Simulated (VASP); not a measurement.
## How smearing and SCF threshold change a VASP run on Li2O

Aim: find what the smearing and SCF threshold change for Li2O, and what they cost. The atoms are off their equilibrium sites, so that forces can be compared too. The series runs use LDA. The smearing tried: ISMEAR = -1, SIGMA = 0.01; ISMEAR = -1, SIGMA = 0.05; ISMEAR = -1, SIGMA = 0.1; ISMEAR = -1, SIGMA = 0.2; ISMEAR = -1, SIGMA = 0.5; ISMEAR = 1, SIGMA = 0.01; ISMEAR = 1, SIGMA = 0.05; ISMEAR = 1, SIGMA = 0.1; ISMEAR = 1, SIGMA = 0.2; ISMEAR = 1, SIGMA = 0.5; ISMEAR = -5. The SCF threshold tried: EDIFF = 0.01; EDIFF = 0.001; EDIFF = 1E-04; EDIFF = 1E-05; EDIFF = 1E-06; EDIFF = 1E-08. The atoms of the start are displaced at random from the sites of a Fm-3m cell.

Calculated with VASP 6.6.1; LDA; plane waves and PAW (Li_sv, O).

## 1. The starting structure

The structure is triclinic, space group P1 (No. 1). Conventional cell: a = 3.260 Å, b = 3.260 Å, c = 3.260 Å, α = 60.00°, β = 60.00°, γ = 60.00°. Nearest to Li lie 4 O at 1.91 to 2.05 Å. Nearest to Li lie 4 O at 1.97 to 2.06 Å. Nearest to O lie 8 Li at 1.91 to 2.06 Å. Farther neighbours and most contacts between anions are not listed.

As a file:

```
Li O
1.0
     0.00000    2.30500    2.30500
     2.30500    0.00000    2.30500
     2.30500    2.30500    0.00000
Li O
2 1
Direct
  0.23269 0.26222 0.26078
  0.73262 0.76165 0.75120
  0.99105 0.01626 0.97723
```

## 2. Smearing: ISMEAR = -1, SIGMA = 0.01

With a gap, smearing should do nothing until its tail reaches across the gap. LDA, the lowest rung, knows the local density alone.

The input, INCAR:

```
SYSTEM = Li2O
PREC = Accurate
ENCUT = 650
EDIFF = 1E-06
NELM = 100
ISMEAR = -1
SIGMA = 0.01
LREAL = .FALSE.
ALGO = Normal
GGA = CA
NBANDS = 12
LORBIT = 11
LWAVE = .FALSE.
LCHARG = .FALSE.
KPAR = 4
ISIF = 2
```

The input, POSCAR:

```
Li2O
1.0
    0.0000000000      2.3050000000      2.3050000000
    2.3050000000      0.0000000000      2.3050000000
    2.3050000000      2.3050000000      0.0000000000
Li O
2 1
Direct
    0.2326910000      0.2622230000      0.2607810000
    0.7326170000      0.7616450000      0.7512000000
   -0.0089490000      0.0162630000     -0.0227680000
```

The input, KPOINTS:

```
Automatic mesh
0
Gamma
8 8 8
0 0 0
```

PAW data sets: Li_sv and O (PBE family, release 64).

Started as:

```sh
$ mpirun -np 4 vasp_std
```

The log of the run:

```text
[banner, memory and clock lines left out]
running    4 mpi-ranks, on    1 nodes
 distrk:  each k-point on    1 cores,    4 groups
 distr:  one band on    1 cores,    1 groups

 POSCAR found type information on POSCAR LiO
 POSCAR found :  2 types and       3 ions
|                                                                             |
|               ----> ADVICE to this user running VASP <----                  |
|                                                                             |
|     You enforced a specific xc type in the INCAR file but a different       |
|     [... a line on the potential file left out ...]
|     I HOPE YOU KNOW WHAT YOU ARE DOING!                                     |
|                                                                             |

 LDA part: xc-table for (Slater(with rela. corr.)+CA(PZ))
 , standard interpolation
 POSCAR, INCAR and KPOINTS ok, starting setup
 FFT: planning ... GRIDC
 FFT: planning ... GRID_SOFT
 FFT: planning ... GRID
 WAVECAR not read
 entering main loop
       N       E                     dE             d eps       ncg     rms          rms(c)
DAV:   1     0.477558961054E+02    0.47756E+02   -0.67032E+03  6248   0.125E+03
DAV:   2    -0.119624814032E+02   -0.59718E+02   -0.56860E+02  7388   0.252E+02
DAV:   3    -0.172932571887E+02   -0.53308E+01   -0.52849E+01 11668   0.555E+01
DAV:   4    -0.173593581374E+02   -0.66101E-01   -0.66089E-01  7300   0.711E+00
DAV:   5    -0.173599742349E+02   -0.61610E-03   -0.61608E-03  8960   0.529E-01    0.699E+00
DAV:   6    -0.158135217764E+02    0.15465E+01   -0.78909E+00  6428   0.156E+01    0.289E+00
DAV:   7    -0.157484046916E+02    0.65117E-01   -0.23334E-01  7384   0.351E+00    0.143E+00
DAV:   8    -0.157212082083E+02    0.27196E-01   -0.72951E-02  7256   0.258E+00    0.355E-01
DAV:   9    -0.157201072318E+02    0.11010E-02   -0.74154E-03  8024   0.785E-01    0.114E-01
DAV:  10    -0.157202739857E+02   -0.16675E-03   -0.46928E-04  7508   0.209E-01    0.715E-02
DAV:  11    -0.157202051539E+02    0.68832E-04   -0.12166E-04  6916   0.126E-01    0.623E-03
DAV:  12    -0.157202054874E+02   -0.33348E-06   -0.72649E-06  8956   0.279E-02
   1 F= -.15720205E+02 E0= -.15720205E+02  d E =-.109355E-10
```

The job ended after 36 s (4 MPI ranks of Intel Xeon Platinum 8488C (Sapphire Rapids), shared host; peak memory 0.78 GiB).

The logs omit lines about the potential files and the build; timing stands in the text.

From OUTCAR (step 2):

```text
ion  position               nearest neighbor table
   1  0.233  0.262  0.261-   3 1.91   3 2.01   3 2.02   3 2.05   2 2.28   2 2.28   2 2.30   2 2.31
                             2 2.33   2 2.33
   2  0.733  0.762  0.751-   3 1.97   3 1.97   3 1.98   3 2.06   1 2.28   1 2.28   1 2.30   1 2.31
                             1 2.33   1 2.33
   3  0.991  0.016  0.977-   1 1.91   2 1.97   2 1.97   2 1.98   1 2.01   1 2.02   1 2.05   2 2.06

  LATTYP: Found a face centered cubic cell.
 ALAT       =     4.6100000000

 Subroutine GETGRP returns: Found  1 space group operations
 (whereof  1 operations were pure point group operations)

The static configuration has the point symmetry C_1 .

 Found    260 irreducible k-points:

   k-points           NKPTS =    260   k-points in BZ     NKDIM =    260   number of bands    NBANDS=     12

   dimension x,y,z NGX =    28 NGY =   28 NGZ =   28
   dimension x,y,z NGXF=    56 NGYF=   56 NGZF=   56

   ENCUT  =  650.0 eV  47.77 Ry    6.91 a.u.   6.78  6.78  6.78*2*pi/ulx,y,z

   NELECT =      12.0000    total number of electrons

 k-points in reciprocal lattice and weights: Automatic mesh
   0.00000000  0.00000000  0.00000000       0.002
   0.12500000  0.00000000  0.00000000       0.004
   0.00000000  0.12500000  0.00000000       0.004
   0.00000000  0.00000000  0.12500000       0.004
   0.12500000  0.12500000  0.12500000       0.004
   0.25000000  0.00000000  0.00000000       0.004
   0.00000000  0.25000000  0.00000000       0.004
   0.00000000  0.00000000  0.25000000       0.004
   0.25000000  0.25000000  0.25000000       0.004
[...]
0.25000000 -0.25000000  0.50000000       0.004
   0.50000000  0.25000000 -0.25000000       0.004

 average (electrostatic) potential at core
       1 -59.6842       2 -59.6876       3 -70.9444

 E-fermi :   1.1999

 k-point     1 :       0.0000    0.0000    0.0000
  band No.  band energies     occupation
    ...
      2     -40.3587      2.00000
      3     -14.1095      2.00000
      4       0.9467      2.00000
      5       0.9932      2.00000
      6       1.0186      2.00000
      7       6.2882      0.00000
      8      12.5695      0.00000
      9      12.5938      0.00000
     10      12.6154      0.00000
     11      19.5736      0.00000
    ...

 k-point     2 :       0.1250    0.0000    0.0000
  band No.  band energies     occupation
    ...
      2     -40.3709      2.00000
      3     -14.0804      2.00000
      4       0.4652      2.00000
      5       0.8863      2.00000
      6       0.9431      2.00000
      7       6.6900      0.00000
      8      12.5050      0.00000
      9      12.7975      0.00000
     10      12.9589      0.00000
     11      18.3339      0.00000
    ...

 k-point     3 :       0.0000    0.1250    0.0000
  band No.  band energies     occupation
    ...
      2     -40.3709      2.00000
      3     -14.0805      2.00000
      4       0.4640      2.00000
      5       0.8901      2.00000
      6       0.9409      2.00000
      7       6.6899      0.00000
      8      12.4970      0.00000
      9      12.7996      0.00000
     10      12.9657      0.00000
     11      18.3310      0.00000
    ...

  Total       -0.8913871     -0.8863119     -0.8821022      0.0434594     -0.0217719     -0.0261555
  in kB      -58.3088027    -57.9768161    -57.7014453      2.8428352     -1.4241790     -1.7109266
  external PRESSURE =     -57.9956880 kB  Pullay stress =       0.0000000 kB

  energy-cutoff  :      650.00
  volume of cell :       24.49
      direct lattice vectors                 reciprocal lattice vectors
     0.000000000  2.305000000  2.305000000    -0.216919740  0.216919740  0.216919740
     2.305000000  0.000000000  2.305000000     0.216919740 -0.216919740  0.216919740
     2.305000000  2.305000000  0.000000000     0.216919740  0.216919740 -0.216919740

 POSITION                                       TOTAL-FORCE (eV/Angst)
 -----------------------------------------------------------------------------------
      1.20552      1.13745      1.14078        -0.236446     -0.212675      0.107031
      3.48711      3.42020      3.44427        -0.047279     -0.026189      0.062201
      2.29001      4.53689      2.32186         0.283725      0.238864     -0.169232
 -----------------------------------------------------------------------------------
    total drift:                                0.000061      0.000093     -0.000013

  FREE ENERGIE OF THE ION-ELECTRON SYSTEM (eV)
  ---------------------------------------------------
  free  energy   TOTEN  =       -15.7202054874 eV

  energy  without entropy=      -15.7202054873  energy(sigma->0) =      -15.72020549

 total charge
# of ion       s       p       d       tot
------------------------------------------
    1        2.038   0.112   0.000   2.150
    2        2.038   0.111   0.000   2.149
    3        1.517   3.478   0.000   4.995
--------------------------------------------------
tot          5.592   3.701   0.000   9.293

[... 3 further parts left out ...]
```

The gap is read on the k-mesh alone, so it is an upper bound where the band edges lie off the mesh. The PAW data sets were made with PBE, though LDA sets exist; this is a small mismatch.

This step gave:

* SCF cycles: 12
* electrons: 12
* bands: 12
* irreducible k-points: 260
* symmetry operations: 1
* free energy (TOTEN): -15.72 eV
* Fermi energy: 1.200 eV
* pressure: -5.800 GPa
* metallic: no
* valence top at k: 0, 0, 0
* conduction bottom at k: 0.5, 0.5, 0
* least direct gap at k: 0, 0, 0
* gap on the k-mesh: 4.778 eV
* least direct gap on the k-mesh: 5.270 eV

The series starts at -5.2401 eV an atom and -5.80 GPa, after 12 cycles in 36 s. The entropy term T·S comes to 0.00 meV an atom in size.

## 3. Smearing: ISMEAR = -1, SIGMA = 0.05

Changes to INCAR since step 2:

```diff
@@ -6,3 +6,3 @@
 ISMEAR = -1
-SIGMA = 0.01
+SIGMA = 0.05
 LREAL = .FALSE.
```

POSCAR is that of step 2.

KPOINTS is that of step 2.

Started as:

```sh
$ mpirun -np 4 vasp_std
```

The log of the run:

```text
[banner, memory and clock lines left out]
running    4 mpi-ranks, on    1 nodes
[...]
[... a notice as in an earlier step ...]

 LDA part: xc-table for (Slater(with rela. corr.)+CA(PZ))
 , standard interpolation
 POSCAR, INCAR and KPOINTS ok, starting setup
[...]
entering main loop
       N       E                     dE             d eps       ncg     rms          rms(c)
DAV:   1     0.477545373820E+02    0.47755E+02   -0.67032E+03  6248   0.125E+03
DAV:   2    -0.119624814032E+02   -0.59717E+02   -0.56861E+02  7388   0.252E+02
[... 2 cycles as in an earlier step ...]
DAV:   5    -0.173599742351E+02   -0.61610E-03   -0.61608E-03  8960   0.529E-01    0.699E+00
DAV:   6    -0.158135217765E+02    0.15465E+01   -0.78909E+00  6428   0.156E+01    0.289E+00
[... 3 cycles as in an earlier step ...]
DAV:  10    -0.157202739858E+02   -0.16675E-03   -0.46928E-04  7508   0.209E-01    0.715E-02
[... 1 cycle as in an earlier step ...]
DAV:  12    -0.157202054873E+02   -0.33344E-06   -0.72649E-06  8956   0.279E-02
   1 F= -.15720205E+02 E0= -.15720205E+02  d E =-.162827E-10
```

Elapsed: 33 s, on 4 MPI ranks; peak memory 0.79 GiB.

From OUTCAR (step 3):

```text
  Total       -0.8913871     -0.8863119     -0.8821022      0.0434594     -0.0217719     -0.0261555
  in kB      -58.3088029    -57.9768165    -57.7014454      2.8428349     -1.4241795     -1.7109266
  external PRESSURE =     -57.9956883 kB  Pullay stress =       0.0000000 kB

  FREE ENERGIE OF THE ION-ELECTRON SYSTEM (eV)
  ---------------------------------------------------
  free  energy   TOTEN  =       -15.7202054873 eV

[... 4 parts as in an earlier step ...]

[... 1 further part left out ...]
[key lines of the parts left out:]
E-fermi :   2.0792
```

Against the run before the energy at zero width stays within 0.01 meV an atom and the pressure within 0.01 GPa, after 12 cycles in 33 s. The entropy term T·S comes to 0.00 meV an atom in size.

## 4. Smearing: ISMEAR = -1, SIGMA = 0.1

Changes to INCAR since step 3:

```diff
@@ -6,3 +6,3 @@
 ISMEAR = -1
-SIGMA = 0.05
+SIGMA = 0.1
 LREAL = .FALSE.
```

POSCAR is that of step 3.

KPOINTS is that of step 3.

Started as:

```sh
$ mpirun -np 4 vasp_std
```

The log of the run:

```text
[... set-up lines as in an earlier step ...]
 entering main loop
       N       E                     dE             d eps       ncg     rms          rms(c)
DAV:   1     0.477509790398E+02    0.47751E+02   -0.67032E+03  6248   0.125E+03
DAV:   2    -0.119624814034E+02   -0.59713E+02   -0.56839E+02  7388   0.252E+02
[... 3 cycles as in an earlier step ...]
DAV:   6    -0.158135217766E+02    0.15465E+01   -0.78909E+00  6428   0.156E+01    0.289E+00
[... 5 cycles as in an earlier step ...]
DAV:  12    -0.157202054873E+02   -0.33346E-06   -0.72649E-06  8956   0.279E-02
   1 F= -.15720205E+02 E0= -.15720205E+02  d E =-.382795E-10
```

The job ended after 38 s (4 MPI ranks; peak memory 0.76 GiB; 2 min of CPU time).

OUTCAR, selected parts (step 4):

```text
  Total       -0.8913871     -0.8863119     -0.8821022      0.0434594     -0.0217719     -0.0261555
  in kB      -58.3088029    -57.9768161    -57.7014456      2.8428353     -1.4241793     -1.7109265
  external PRESSURE =     -57.9956882 kB  Pullay stress =       0.0000000 kB

[... 5 parts as in an earlier step ...]

[... 1 further part left out ...]
[key lines of the parts left out:]
E-fermi :   3.2433
```

Against the run before the energy at zero width stays within 0.01 meV an atom and the pressure within 0.01 GPa, after 12 cycles in 38 s. The entropy term T·S comes to 0.00 meV an atom in size.

## 5. Smearing: ISMEAR = -1, SIGMA = 0.2

Changes to INCAR since step 4:

```diff
@@ -6,3 +6,3 @@
 ISMEAR = -1
-SIGMA = 0.1
+SIGMA = 0.2
 LREAL = .FALSE.
```

POSCAR is that of step 4.

KPOINTS is that of step 4.

Started as:

```sh
$ mpirun -np 4 vasp_std
```

The log of the run:

```text
[... set-up lines as in an earlier step ...]
 entering main loop
       N       E                     dE             d eps       ncg     rms          rms(c)
DAV:   1     0.477378881513E+02    0.47738E+02   -0.67032E+03  6248   0.125E+03
DAV:   2    -0.119624814044E+02   -0.59700E+02   -0.56802E+02  7388   0.252E+02
DAV:   3    -0.172932571889E+02   -0.53308E+01   -0.52849E+01 11668   0.555E+01
DAV:   4    -0.173593581377E+02   -0.66101E-01   -0.66089E-01  7300   0.711E+00
[...]
DAV:  10    -0.157202741613E+02   -0.16675E-03   -0.46927E-04  7508   0.209E-01    0.715E-02
DAV:  11    -0.157202053295E+02    0.68832E-04   -0.12166E-04  6916   0.126E-01    0.623E-03
DAV:  12    -0.157202056631E+02   -0.33360E-06   -0.72649E-06  8956   0.279E-02
   1 F= -.15720206E+02 E0= -.15720204E+02  d E =-.254827E-05
```

The job ended after 37 s (4 MPI ranks; peak memory 0.78 GiB).

OUTCAR, selected parts (step 5):

```text
  Total       -0.8913857     -0.8863105     -0.8821008      0.0434594     -0.0217720     -0.0261556
  in kB      -58.3087113    -57.9767256    -57.7013544      2.8428350     -1.4241829     -1.7109307
  external PRESSURE =     -57.9955971 kB  Pullay stress =       0.0000000 kB

 POSITION                                       TOTAL-FORCE (eV/Angst)
 -----------------------------------------------------------------------------------
      1.20552      1.13745      1.14078        -0.236446     -0.212675      0.107031
      3.48711      3.42020      3.44427        -0.047279     -0.026190      0.062201
      2.29001      4.53689      2.32186         0.283725      0.238864     -0.169232
 -----------------------------------------------------------------------------------
    total drift:                                0.000061      0.000093     -0.000013

  FREE ENERGIE OF THE ION-ELECTRON SYSTEM (eV)
  ---------------------------------------------------
  free  energy   TOTEN  =       -15.7202056631 eV

  energy  without entropy=      -15.7202031149  energy(sigma->0) =      -15.72020439

[... 2 parts as in an earlier step ...]

[... 1 further part left out ...]
[key lines of the parts left out:]
E-fermi :   3.6557
```

Against the run before the energy at zero width stays within 0.01 meV an atom and the pressure within 0.01 GPa, after 12 cycles in 37 s. The entropy term T·S comes to 0.00 meV an atom in size.

## 6. Smearing: ISMEAR = -1, SIGMA = 0.5

Changes to INCAR since step 5:

```diff
@@ -6,3 +6,3 @@
 ISMEAR = -1
-SIGMA = 0.2
+SIGMA = 0.5
 LREAL = .FALSE.
```

POSCAR is that of step 5.

KPOINTS is that of step 5.

Started as:

```sh
$ mpirun -np 4 vasp_std
```

The log of the run:

```text
[... set-up lines as in an earlier step ...]
 entering main loop
       N       E                     dE             d eps       ncg     rms          rms(c)
DAV:   1     0.476480118223E+02    0.47648E+02   -0.67032E+03  6248   0.125E+03
DAV:   2    -0.119627790563E+02   -0.59611E+02   -0.56652E+02  7388   0.252E+02
DAV:   3    -0.172935428591E+02   -0.53308E+01   -0.52848E+01 11668   0.555E+01
DAV:   4    -0.173596491576E+02   -0.66106E-01   -0.66093E-01  7300   0.711E+00
[...]
DAV:  10    -0.157229133455E+02   -0.16563E-03   -0.45961E-04  7528   0.207E-01    0.709E-02
DAV:  11    -0.157228450857E+02    0.68260E-04   -0.11840E-04  6908   0.125E-01    0.627E-03
DAV:  12    -0.157228454149E+02   -0.32916E-06   -0.72572E-06  8956   0.279E-02
   1 F= -.15722845E+02 E0= -.15713116E+02  d E =-.194581E-01
```

The job ended after 41 s (4 MPI ranks; peak memory 0.76 GiB).

From OUTCAR (step 6):

```text
  Total       -0.8796674     -0.8746135     -0.8704215      0.0434777     -0.0219645     -0.0263405
  in kB      -57.5421752    -57.2115848    -56.9373700      2.8440313     -1.4367732     -1.7230271
  external PRESSURE =     -57.2303767 kB  Pullay stress =       0.0000000 kB

 POSITION                                       TOTAL-FORCE (eV/Angst)
 -----------------------------------------------------------------------------------
      1.20552      1.13745      1.14078        -0.236356     -0.212595      0.107012
      3.48711      3.42020      3.44427        -0.047296     -0.026212      0.062184
      2.29001      4.53689      2.32186         0.283652      0.238808     -0.169197
 -----------------------------------------------------------------------------------
    total drift:                                0.000046      0.000080     -0.000013

  FREE ENERGIE OF THE ION-ELECTRON SYSTEM (eV)
  ---------------------------------------------------
  free  energy   TOTEN  =       -15.7228454149 eV

  energy  without entropy=      -15.7033873201  energy(sigma->0) =      -15.71311637

[... 2 parts as in an earlier step ...]

[... 1 further part left out ...]
[key lines of the parts left out:]
E-fermi :   3.9640
```

Against the run before the energy at zero width moves by +2.36 meV an atom and the pressure by +0.08 GPa, after 12 cycles in 41 s. The entropy term T·S comes to 6.49 meV an atom in size.

(Part 1 of 3 ends here.)

[Lines on the potential files, build, host, timing and source positions are cut from VASP's logs without a mark.]

[Logs are printed without paths, hosts, clocks, repeated set-up lines and the standing remarks that a program may print on its own settings, such as how far it seeks lower states.]

[Hosts, paths, dates, database ids (printed as entryN), source tags and the programs' standing remarks are cut or masked in the printed files.]

[A measured line is paired with the nearest computed mode of its activity, which favours agreement.]

[In band tables of VASP the shares of atoms and orbitals are scaled to a sum of 1 inside the atoms' spheres.]
